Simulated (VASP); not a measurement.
# MnCoGe: single point with PBEsol

The system is MnCoGe.

```xyz
6
Lattice="4.0911 0.0000 0.0000 -2.0456 3.5430 0.0000 0.0000 0.0000 5.1439" Properties=species:S:1:pos:R:3 pbc="T T T"
Ge    0.0000    2.3620    1.2860
Ge    2.0456    1.1810    3.8579
Co    2.0456    1.1810    1.2860
Co    0.0000    2.3620    3.8579
Mn    0.0000    0.0000    2.5719
Mn    0.0000    0.0000    0.0000
```

- Program: VASP 6.6.1
- Task: single point
- Functional: PBEsol
- Potentials or basis: VASP PAW PBE potentials, release 64 (Ge_d, Co, Mn_pv)
- Cutoff: 520 eV
- k mesh: 8 × 8 × 5
- Occupations: fermi-dirac, width 0.05 eV
- Spin: collinear spin
- Starting moments: [0.0, 0.0, 0.0, 0.5, 3.72, 2.67] μB

The pressure is -9.4 GPa. The net moment is 6.16 μB per cell, the site moments are Ge -0.09; Co +0.42; Mn +2.69 μB and the valence electrons inside the program's atomic spheres are Ge 12.49; Co 8.41; Mn 11.68.

Stress tensor (GPa, compression positive):
```
-9.40  0.00  0.00
 0.00 -9.40  0.00
 0.00  0.00 -9.28
```

Levels at points of the mesh, in eV from the Fermi level:
Spin up:
```tsv
k point	band 37	band 38	band 39	band 40	band 41	band 42
(0.00, 0.00, 0.00)	-0.15	-0.15	0.82	2.16	2.95	3.12
(0.50, 0.00, 0.00)	-1.04	-1.03	-0.46	-0.17	0.04	0.98
```
Spin down:
```tsv
k point	band 29	band 30	band 31	band 32	band 33	band 34	band 35	band 36	band 37	band 38
(0.00, 0.00, 0.00)	-0.97	-0.97	-0.28	-0.12	0.66	0.66	1.39	1.39	1.84	1.84
(0.50, 0.00, 0.00)	-1.21	-1.15	-0.92	-0.54	-0.51	-0.36	-0.16	0.74	0.95	1.17
```

Run time: 13 min on 1 thread of Intel Xeon 8259CL, on a shared host, peak memory 0.36 GiB.

Caveat: the cell stands under tension; the PAW data sets were made with another functional, which shifts forces and pressure a little.
